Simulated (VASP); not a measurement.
Data:

```
GdN
1.0
    0.00000     2.46880     2.46880
    2.46880     0.00000     2.46880
    2.46880     2.46880     0.00000
Gd N
1 1
Direct
  0.00000   0.00000   0.00000
  0.50000   0.50000   0.50000
```

All values below come from PBE GGA with D3 dispersion (Becke-Johnson damping), VASP's PBE PAW potentials (set 64) (plane waves; VASP). Numerical set-up: 520 eV cut-off, 13×13×13 Γ-centred mesh, first-order Methfessel-Paxton smearing of 0.10 eV, potentials Gd_3 N.

The 4f electrons are frozen in the core of the lanthanide potential, so 4f levels, which can set the real gap, and their magnetism are missing.

Give the energy at these volumes per atom, relative to the lowest: 14.14, 14.60, 15.05, 15.50, 15.95 Å³.

31.0, 7.3, 0.0, 6.6, 25.0 meV/atom. A third-order Birch-Murnaghan fit gives B0 = 164 GPa and B0′ = 4.3.

Measured: bulk modulus 192 GPa (computed value off by -14.4 %), as given by K Doll, Journal of Physics Condensed Matter (2008), arXiv:0801.3152; a 4.974 Å (computed value off by -0.7 %), as given by F. Natali et al., Progress in Materials Science (2013), arXiv:1208.2410. The calculation is for a static lattice, while the measured bulk modulus, a hold thermal and zero-point effects, which are part of the difference.

The compound is GdN in the rock salt structure. It was relaxed first.
